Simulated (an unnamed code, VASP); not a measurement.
# Cross-check of CSO between VASP and the unnamed code, part 2 of 2

Aim: how closely do two programs agree when they are given the same cell, functional and k mesh?  The cell comes out of the VASP series on this material, whose earlier steps may have relaxed, scaled or displaced it; both programs get it as it stands.

VASP 6.6.1 and the unnamed code.

So far: Starting point; VASP: zone-centre phonons, PBEsol.

**2. VASP: zone-centre phonons, PBEsol (continued)**

Level of this step: PBEsol; plane waves and PAW (C, S, O) (VASP).

Numbers of over 12 decimals in the logs are rounded to 6 here.

OUTCAR, selected parts (step 2):

```text
ion  position               nearest neighbor table
   1  0.580  0.580  0.248-   3 1.17   2 1.56
   2  0.314  0.314  0.996-   1 1.56
   3  0.782  0.782  0.439-   1 1.17

  LATTYP: Found a base centered monoclinic cell.
 ALAT       =     5.2014320000
 B/A-ratio  =     1.3949470069
 C/A-ratio  =     0.8161159368
 COS(beta)  =    -0.2193159575

 Subroutine GETGRP returns: Found  2 space group operations
 (whereof  2 operations were pure point group operations)

The static configuration has the point symmetry C_1h.

 Found    282 irreducible k-points:

   k-points           NKPTS =    282   k-points in BZ     NKDIM =    282   number of bands    NBANDS=     14

   dimension x,y,z NGX =    36 NGY =   36 NGZ =   32
   dimension x,y,z NGXF=    72 NGYF=   72 NGZF=   64

   ENCUT  =  520.0 eV  38.22 Ry    6.18 a.u.   8.30  8.30  7.89*2*pi/ulx,y,z

   NELECT =      16.0000    total number of electrons

 k-points in reciprocal lattice and weights: Automatic mesh
   0.00000000  0.00000000  0.00000000       0.001
   0.10000000  0.00000000  0.00000000       0.004
   0.20000000  0.00000000  0.00000000       0.004
   0.30000000 -0.00000000 -0.00000000       0.004
   0.40000000 -0.00000000 -0.00000000       0.004
   0.50000000  0.00000000  0.00000000       0.002
   0.10000000  0.10000000  0.00000000       0.002
   0.20000000  0.10000000 -0.00000000       0.004
   0.30000000  0.10000000  0.00000000       0.004
[...]
-0.40000000  0.40000000  0.50000000       0.002
   0.50000000  0.50000000  0.50000000       0.001

 average (electrostatic) potential at core
       1 -58.2144       2 -92.6031       3 -77.9836

  Total        0.0210911     -0.1127658     -0.0628399      0.0000000      0.0000000     -0.0245923
  in kB        0.4323797     -2.3117652     -1.2882561      0.0000000      0.0000000     -0.5041560
  external PRESSURE =      -1.0558805 kB  Pullay stress =       0.0000000 kB

  energy-cutoff  :      520.00
  volume of cell :       78.15
      direct lattice vectors                 reciprocal lattice vectors
     2.600716000 -3.627861000  0.000000000     0.192254748 -0.137822259  0.043216693
     2.600716000  3.627861000  0.000000000     0.192254748  0.137822259  0.043216693
    -0.930990000  0.000000000  4.141623000     0.000000000  0.000000000  0.241451238

 POSITION                                       TOTAL-FORCE (eV/Angst)
 -----------------------------------------------------------------------------------
      2.78733      0.00000      1.02882        -0.000946      0.000000      0.000468
      0.70357      0.00000      4.12591         0.003464      0.000000      0.001154
      3.65860      0.00000      1.81678        -0.002517      0.000000     -0.001622
 -----------------------------------------------------------------------------------
    total drift:                               -0.000185     -0.000000     -0.000218

 MACROSCOPIC STATIC DIELECTRIC TENSOR (including local field effects in DFT)
 ------------------------------------------------------
           2.364250     0.000000     0.465993
           0.000000     1.825842     0.000000
           0.465806     0.000000     2.285438
 ------------------------------------------------------

 PIEZOELECTRIC TENSOR (including local field effects)  for field in x, y, z        (C/m^2)
          XX          YY          ZZ          XY          YZ          ZX
  --------------------------------------------------------------------------------
  x    -0.14443    -0.10453    -0.10500     0.00000     0.00000    -0.03107
  y     0.00000     0.00000     0.00000    -0.01182    -0.01173     0.00000
  z    -0.11216    -0.09167    -0.11882     0.00000     0.00000    -0.02128

 BORN EFFECTIVE CHARGES (including local field effects) (in |e|, cummulative output)
 ---------------------------------------------------------------------------------
 ion    1
    1     1.83304     0.00000     1.57326
    2     0.00000     0.11775     0.00000
    3     1.55508     0.00000     1.54639
 ion    2
    1    -0.48776     0.00000    -0.53461
    2     0.00000     0.04409     0.00000
    3    -0.51299     0.00000    -0.40819
 ion    3
    1    -1.34528     0.00000    -1.03864
    2     0.00000    -0.16184     0.00000
    3    -1.04209     0.00000    -1.13820

 Eigenvectors and eigenvalues of the dynamical matrix
 ----------------------------------------------------

   1 f  =   61.239254 THz   384.777580 2PiTHz 2042.721628 cm-1   253.265089 meV
             X         Y         Z           dx          dy          dz
      2.787333  0.000000  1.028823     0.612469    0.000000    0.552746
      0.703565  0.000000  4.125907    -0.084930   -0.000000   -0.075919
      3.658603  0.000000  1.816777    -0.410381   -0.000000   -0.371436

   2 f  =   26.235732 THz   164.843963 2PiTHz  875.129804 cm-1   108.502218 meV
             X         Y         Z           dx          dy          dz
      2.787333  0.000000  1.028823     0.258633    0.000000    0.229263
      0.703565  0.000000  4.125907    -0.500067   -0.000000   -0.450756
      3.658603  0.000000  1.816777     0.483797   -0.000000    0.439590

   3 f  =   15.197200 THz    95.486823 2PiTHz  506.924025 cm-1    62.850541 meV
             X         Y         Z           dx          dy          dz
      2.787333  0.000000  1.028823     0.000000    0.874466   -0.000000
      0.703565  0.000000  4.125907    -0.000000   -0.236344    0.000000
      3.658603  0.000000  1.816777    -0.000000   -0.423616    0.000000

   4 f  =   15.190807 THz    95.446658 2PiTHz  506.710795 cm-1    62.824103 meV
             X         Y         Z           dx          dy          dz
      2.787333  0.000000  1.028823    -0.585054    0.000000    0.649768
      0.703565  0.000000  4.125907     0.156275   -0.000000   -0.177134
      3.658603  0.000000  1.816777     0.285820   -0.000000   -0.313084

   5 f  =    2.079235 THz    13.064220 2PiTHz   69.355822 cm-1     8.599022 meV
             X         Y         Z           dx          dy          dz
      2.787333  0.000000  1.028823    -0.127097   -0.000000    0.146428
      0.703565  0.000000  4.125907     0.426897    0.000000   -0.464441
      3.658603  0.000000  1.816777    -0.501347   -0.000000    0.559562

   6 f  =    1.420520 THz     8.925390 2PiTHz   47.383442 cm-1     5.874795 meV
             X         Y         Z           dx          dy          dz
      2.787333  0.000000  1.028823    -0.000000   -0.207007    0.000000
      0.703565  0.000000  4.125907    -0.000000    0.607953    0.000000
      3.658603  0.000000  1.816777    -0.000000   -0.766512    0.000000

   7 f/i=    0.001419 THz     0.008919 2PiTHz    0.047347 cm-1     0.005870 meV
             X         Y         Z           dx          dy          dz
      2.787333  0.000000  1.028823     0.434393    0.000000    0.105851
      0.703565  0.000000  4.125907     0.709837    0.000000    0.172901
      3.658603  0.000000  1.816777     0.501407    0.000000    0.122175

   8 f/i=    0.032761 THz     0.205841 2PiTHz    1.092778 cm-1     0.135487 meV
             X         Y         Z           dx          dy          dz
      2.787333  0.000000  1.028823    -0.104172   -0.000000    0.432511
      0.703565  0.000000  4.125907    -0.179413   -0.000000    0.716993
      3.658603  0.000000  1.816777    -0.114356   -0.000000    0.492684

   9 f/i=    0.062671 THz     0.393771 2PiTHz    2.090464 cm-1     0.259184 meV
             X         Y         Z           dx          dy          dz
      2.787333  0.000000  1.028823     0.000000   -0.438700   -0.000000
      0.703565  0.000000  4.125907     0.000000   -0.757981   -0.000000
      3.658603  0.000000  1.816777     0.000000   -0.482709   -0.000000

 MACROSCOPIC STATIC DIELECTRIC TENSOR IONIC CONTRIBUTION
 ------------------------------------------------------
           0.222140     0.000000    -0.007707
           0.000000     0.243106    -0.000000
          -0.007707    -0.000000     0.175854
 ------------------------------------------------------

 ELASTIC MODULI CONTR FROM IONIC RELAXATION (kBar)
 Direction    XX          YY          ZZ          XY          YZ          ZX
 --------------------------------------------------------------------------------
 XX       -1634.2352      0.0024  -1340.3427      0.0000      0.0000  -1482.4451
 YY           0.0024     -0.0180     -0.0279      0.0000      0.0000     -0.1051
 ZZ       -1340.3427     -0.0279  -1099.4126      0.0000      0.0000  -1216.2222
 XY           0.0000      0.0000      0.0000     -1.2010     -1.0270      0.0000
 YZ           0.0000      0.0000      0.0000     -1.0270     -0.8817      0.0000
 ZX       -1482.4451     -0.1051  -1216.2222      0.0000      0.0000  -1346.1913
 --------------------------------------------------------------------------------

 PIEZOELECTRIC TENSOR IONIC CONTR  for field in x, y, z        (C/m^2)
          XX          YY          ZZ          XY          YZ          ZX
  --------------------------------------------------------------------------------
  x     0.10175    -0.00179     0.07966     0.00000     0.00000     0.07958
  y    -0.00000    -0.00000    -0.00000     0.01599     0.01358    -0.00000
  z     0.08917    -0.00020     0.07561    -0.00000    -0.00000     0.09049
```

**3. The unnamed code: zone-centre phonons, PBEsol**

The unnamed code runs on its default PAW (the set named soft_2) files.

The same cell, functional and mesh now go to the unnamed code, which takes its cutoff from its data sets.

input.yaml

```yaml
crystal:
  lattice:
    - [2.600716, -3.627861, 0.0]
    - [2.600716, 3.627861, 0.0]
    - [-0.93099, 0.0, 4.141623]
  atoms:
    - { symbol: C, position: [0.5803402995, 0.5803402995, 0.2484106748] }
    - { symbol: S, position: [0.3135718326, 0.3135718326, 0.9962053842] }
    - { symbol: O, position: [0.7818988679, 0.7818988679, 0.438662941] }
hamiltonian:
  xc: pbesol
  pseudopotentials: { kind: paw }
kpoints:
  mp_grid: { grid: [10, 10, 10] }
scf:
  occupations: { method: fixed }
phonons:
  method: dfpt
  qpoints: [[0, 0, 0]]
  dielectric: true
  rigid_motions: translations
```

Launch:

```
$ dft run input.yaml --threads 4 --pin off --max-ram 9216MiB --backend cpu --events-out ev --progress --plain --runs-dir out
```

What it wrote:

```text
Engine: dft, aarch64-unknown-linux-gnu
Pseudopotentials: kind: paw
Pseudopotential: C, paw, valence charge 4, recommended cutoff 420 eV (normal), C.paw
Pseudopotential: S, paw, valence charge 6, recommended cutoff 420 eV (normal), S.paw
Pseudopotential: O, paw, valence charge 6, recommended cutoff 420 eV (normal), O.paw
Functional definition: PBEsol
  exchange = pbesol_x
  correlation = pbesol_c
Crystal: 3 atoms, lattice volume = 78.153 Å³
Basis set: ecut = 420 eV, 1521 PW (Γ), exchange–correlation on 60×60×60 points (8 copies of the dense FFT grid, shifted against one another)
Bands: 12, of which v1, the nominal top of the filled ones, is band 8 counted from 1 (7 counted from 0)
Symmetry: 2 space group operations
k-points: 504 of 1000 (irreducible under 1 space group operation, time reversal used)
Non-local potential: C, projectors of the file, l = 0: 2, l = 1: 2, l = 2: 1
Non-local potential: S, projectors of the file, l = 0: 2, l = 1: 2, l = 2: 2
Non-local potential: O, projectors of the file, l = 0: 2, l = 1: 2, l = 2: 1
PAW form: soft (Blöchl's): semilocal exchange-correlation on the pseudo side does not see the compensation charge
PAW frozen core: C, regenerated for the run's functional, and the local potential with it (the file was generated under x = pbe(κ = 0.804, μ = 0.219515), c = pbe(β = 0.066725))
PAW frozen core: S, regenerated for the run's functional, and the local potential with it (the file was generated under x = pbe(κ = 0.804, μ = 0.219515), c = pbe(β = 0.066725))
PAW frozen core: O, regenerated for the run's functional, and the local potential with it (the file was generated under x = pbe(κ = 0.804, μ = 0.219515), c = pbe(β = 0.066725))
PAW one-centre angular grid: C, 110 points (default); XC on 64 Gauss nodes
PAW one-centre angular grid: S, 110 points (default); XC on 64 Gauss nodes
PAW one-centre angular grid: O, 110 points (default); XC on 64 Gauss nodes
Initial density: superposition of atomic densities (neutral atoms: chi_scale 0, normalization atom), corrected by the library's trained network
Initial wavefunctions: pseudopotential atomic-orbital guess
Functional: x = pbesol(κ = 0.804, μ = 0.123457), c = pbesol(β = 0.046)
SCF iter   1: F=—  HF=-1691.279596 eV  |F-HF|=—  |Δ(HF+E_count)|=         —  Δρ=5.92e-3  dr2=3.64e-2  ethr=1.77e-3  ⟨swp⟩=5.0  Hψ=35280  notcnv=0  defer=1001
preconditioner: auto → none  [insulator: Δε(μ)=4.945 eV  Ē_g=11.301 eV  n_scr=12 (ndim 8)  ℏωp=15.7 eV  f_vac=0.230  ε∞_Penn≈2.9]
SCF iter   2: F=—  HF=-1691.278753 eV  |F-HF|=—  |Δ(HF+E_count)|=   8.43e-4  Δρ=4.78e-3  dr2=3.24e-2  ethr=2.27e-4  ⟨swp⟩=2.4  Hψ=14275  notcnv=0  defer=1008
SCF iter   3: F=—  HF=-1691.271924 eV  |F-HF|=—  |Δ(HF+E_count)|=   6.83e-3  Δρ=1.16e-3  dr2=6.74e-4  ethr=2.02e-4  ⟨swp⟩=3.0  Hψ=10054  notcnv=0  defer=1008
SCF iter   4: F=—  HF=-1691.272651 eV  |F-HF|=—  |Δ(HF+E_count)|=   7.27e-4  Δρ=5.45e-4  dr2=2.52e-4  ethr=4.22e-6  ⟨swp⟩=2.0  Hψ=11088  notcnv=0  defer=1008
SCF iter   5: F=—  HF=-1691.272767 eV  |F-HF|=—  |Δ(HF+E_count)|=   1.16e-4  Δρ=1.70e-4  dr2=1.32e-5  ethr=1.58e-6  ⟨swp⟩=2.0  Hψ=10087  notcnv=0  defer=1008
SCF iter   6: F=—  HF=-1691.272818 eV  |F-HF|=—  |Δ(HF+E_count)|=   5.12e-5  Δρ=4.29e-5  dr2=8.57e-7  ethr=8.24e-8  ⟨swp⟩=2.0  Hψ=8904  notcnv=0  defer=918
SCF iter   7: F=—  HF=-1691.272823 eV  |F-HF|=—  |Δ(HF+E_count)|=   5.16e-6  Δρ=8.54e-6  dr2=3.47e-8  ethr=5.35e-9  ⟨swp⟩=2.0  Hψ=9576  notcnv=0
SCF iter   8: F=—  HF=-1691.272823 eV  |F-HF|=—  |Δ(HF+E_count)|=   1.69e-7  Δρ=1.88e-6  dr2=3.40e-9  ethr=2.17e-10  ⟨swp⟩=2.0  Hψ=9180  notcnv=0  defer=141
SCF iter   9: F=—  HF=-1691.272823 eV  |F-HF|=—  |Δ(HF+E_count)|=  4.42e-10  Δρ=4.34e-7  dr2=1.77e-10  ethr=2.13e-11  ⟨swp⟩=2.5  Hψ=10282  notcnv=0  defer=164
SCF iter  10: F=-1691.272823 eV  HF=-1691.272823 eV  |F-HF|=1.36e-12  |Δ(HF+E_count)|=  9.07e-11  Δρ=4.23e-8  dr2=1.21e-12  ethr=1.00e-12  ⟨swp⟩=8.9  Hψ=38609  notcnv=0
SCF 1 converged in 10 iterations: F = -1691.272823 eV  dr2 = 1.21e-12
  greatest PAW one-centre occupation: 0.884 electrons in one spin orbital (limit 2), on the O atom at site 2 (counted from 0), in its partial waves of l = 0
NSCF: frozen V_eff on 3 k-points
DFPT response loops at Γ: preconditioner auto → none (the input reference at scf.mixing.eps_inf says where Resta's filter doesn't serve); β = 0.50; Broyden in place of MSR1
SCF converged after 10 iterations
Free energy (F): -1691.272823 eV
Harris-Foulkes:  -1691.272823 eV  (|F-HF|=1.36e-12)
Internal energy: -1691.272823 eV  (E = F + TS)
E sigma→0 (E₀):  -1691.272823 eV
Fermi energy:    -1.934087 eV
--- Per-component energies (eV) ---
  E_band       = -138.606701
  E_kinetic    = 364.356365
  E_local      = -1060.257684  (includes V_loc(G=0)·N_el)
  E_nonlocal   = 106.109081
  E_hartree    = 366.077746
  E_xc         = -211.822070
  E_vxc        = -233.401525  (∫ρ·V_xc dr)
  E_paw        = -831.959433  (= ΣΔE_a)
  E_vpaw       = -47.570866  (= ΣTr[D̂ρ^β])
  E_aug_tail   = 0.002436  (compensation charges beyond the density's cutoff)
  E_ewald      = -423.897603
  E_core_change = 0.118338  (= ΣΔE_core)
  E_smearing   = -0.000000  (= −TS)
  E_closure    = 0.000000  (closes the sum)
  Σ components = -1691.272823   (vs F -1691.272823, Δ=0.00e0)
--- Band table (eV; the first three rows and the last of 504) ---
  k-point 0: bands = [... 4 lower, -6.0389, -5.8826, -2.1003, -1.9850, 3.0278, 3.0769, 3.6754, 6.5181]
  k-point 1: bands = [... 4 lower, -6.0811, -5.9193, -2.1326, -1.9808, 3.0667, 3.0967, 3.8561, 6.5166]
  k-point 2: bands = [... 4 lower, -6.1033, -5.9984, -2.2144, -1.9693, 3.1499, 3.2124, 4.3121, 6.5163]
  k-point 503: bands = [... 4 lower, -6.3485, -6.2727, -2.4333, -2.3800, 3.6848, 3.8453, 5.8482, 7.1746]
--- Phonons (Γ-DFPT): 9 representative perturbations + reference, on 504 of 1000 k-points (Σ response iterations 27) ---
  k mesh reduced under 1 symmetry operation, with k and −k counted as one. Each operation leaves every solved perturbation unchanged. A smaller set is not considered because the run solves the response to a homogeneous field
  ASR residual: 5.788e-5 → 0.000e0 eV/Å²; symmetrization residual: 6.574e-6 eV/Å²
  ASR residual per site (eV/Å²): 5.79e-5 2.27e-5 1.39e-5
  Γ frequencies (cm⁻¹): 0.00 0.00 0.00 56.06 75.14 521.96 522.09 883.95 1988.36
  ε∞ (high-frequency dielectric tensor):
        2.364294    -0.000000     0.466658
       -0.000000     1.824861    -0.000000
        0.466660    -0.000000     2.285294
  ε⁰ (static dielectric tensor: ions relaxed, cell fixed):
        2.560529     0.000000     0.493041
        0.000000     1.965880    -0.000000
        0.493043    -0.000000     2.441340
  ε⁰ − ε∞ (ionic part):
        0.196235     0.000000     0.026383
        0.000000     0.141019    -0.000000
        0.026383    -0.000000     0.156046
  softest optical mode at Γ: 56.06 cm⁻¹; the repairs (sum rule, projections) moved no ω² at Γ by more than (1.75 cm⁻¹)²
  Born effective charges Z* (e; rows j = field, columns β = displacement):
    site 0:
         1.84099   -0.00000    1.58752
        -0.00000    0.11177   -0.00000
         1.56764   -0.00000    1.55164
    site 1:
        -0.48848   -0.00000   -0.53292
        -0.00000    0.04328   -0.00000
        -0.51180   -0.00000   -0.40735
    site 2:
        -1.35251    0.00000   -1.05460
         0.00000   -0.15505    0.00000
        -1.05584    0.00000   -1.14429
  Z* charge neutrality: 5.838e-5 e pre-enforcement
  k-mesh period / interband length: 42.4 Å / 1.07 Å = 39.68 at k = (0.0000, 0.0000, 0.0000), direct gap 5.013 eV — 14 or more, which is no proof of convergence
  optical modes at Γ without the LO–TO term, one row a degenerate level:
      ω (cm⁻¹)  modes    IR ((D/Å)²/amu)
         56.06      1             0.0157
         75.14      1             0.0301
        521.96      1             0.0513
        522.09      1             0.0443
        883.95      1             0.0510
       1988.36      1            28.9847
  optical modes at Γ + LO–TO along q̂ = [1.0000, 0.0000, 0.0000]:
      ω (cm⁻¹)  modes    IR ((D/Å)²/amu)
[...]
optical modes at Γ + LO–TO along q̂ = [0.0000, 1.0000, 0.0000]:
      ω (cm⁻¹)  modes    IR ((D/Å)²/amu)
[...]
883.95      1             0.0510
       1988.36      1            28.9847
  optical modes at Γ + LO–TO along q̂ = [0.0000, 0.0000, 1.0000]:
      ω (cm⁻¹)  modes    IR ((D/Å)²/amu)
         56.06      1             0.0157
         76.10      1             0.0303
        522.09      1             0.0443
        522.36      1             0.0506
        884.10      1             0.0464
       2027.26      1            28.9899
--- Phonons (arbitrary-q DFPT): 1 explicit q-point ---
  q = [0, 0, 0] (of the zone-centre solve; hermiticity 3.37e-8, symmetrization 7.83e-8): -0.00 -0.00 0.00 56.06 75.14 521.96 522.09 883.95 1988.36
  sum rule: each row above includes the acoustic sum rule's correction from the zone centre's row sums; it moved no ω² by more than (1.27 cm⁻¹)²
```

The job ended after 2.4 min (4 threads of Arm Neoverse V2, shared host; peak memory 1.8 GiB).

**4. Differences**

Known differences besides the PAW data sets themselves: the cutoff is 420 eV in the unnamed code and 520 eV in VASP; the unnamed code makes its cores anew for this functional, VASP keeps those of its PBE data sets; VASP leaves aspherical gradient terms in its spheres out (LASPH is not set), the unnamed code keeps them. Total energies have different zeros and are not compared.

Both answers:

```csv
quantity,unnamed code,VASP,difference
ε∞ xx,2.36,2.36,+0.00 %
ε∞ yy,1.82,1.83,-0.05 %
ε∞ zz,2.29,2.29,-0.01 %
Born charge of C1 (mean of the diagonal) (e),1.17,1.17,0.00
Born charge of S2 (mean of the diagonal) (e),-0.28,-0.28,0.00
Born charge of O3 (mean of the diagonal) (e),-0.88,-0.88,0.00
mode 4 (cm⁻¹),56.1,47.4,+8.7
mode 5 (cm⁻¹),75.1,69.4,+8.34 %
mode 6 (cm⁻¹),522.0,506.7,+3.01 %
mode 7 (cm⁻¹),522.1,506.9,+2.99 %
mode 8 (cm⁻¹),884.0,875.1,+1.01 %
mode 9 (cm⁻¹),1988.4,2042.7,-2.66 %
```

**5. What moves the difference**

The difference is large enough to ask for its cause, so further runs change the set-up of one program at a time, as the table lists.

```csv
run,difference in mode 4 (cm⁻¹)
as above,8.7
"cores kept as stored, as VASP does, whose cores stay as stored",6.9
```

The further unnamed-code run took 2.4 min on 4 threads of Arm Neoverse V2, shared host.

**6. Summary of results**

```
difference in mode 4 (zone-centre phonons, PBEsol) : 8.7 cm⁻¹
difference in mode 5 (zone-centre phonons, PBEsol) : +8.3 %
```

The difference in mode 4 is 8.7 cm⁻¹ (zone-centre phonons, PBEsol). Among the rows given in per cent, the largest difference of the zone-centre phonons, PBEsol pair is in mode 5, +8.3 %. For zone-centre phonons, PBEsol: no further run halves the difference in mode 4; only the unnamed code's side was varied. 3 further runs on this material are not shown. Differences of this kind measure data sets and numerical settings, not the functional's error against experiment.

[Lines on the potential files, build, host, timing and source positions are cut from VASP's logs without a mark.]

[Logs are printed without paths, hosts, clocks, repeated set-up lines and the standing remarks that a program may print on its own settings, such as how far it seeks lower states.]

[Hosts, paths, dates, database ids (printed as entryN), source tags and the programs' standing remarks are cut or masked in the printed files.]
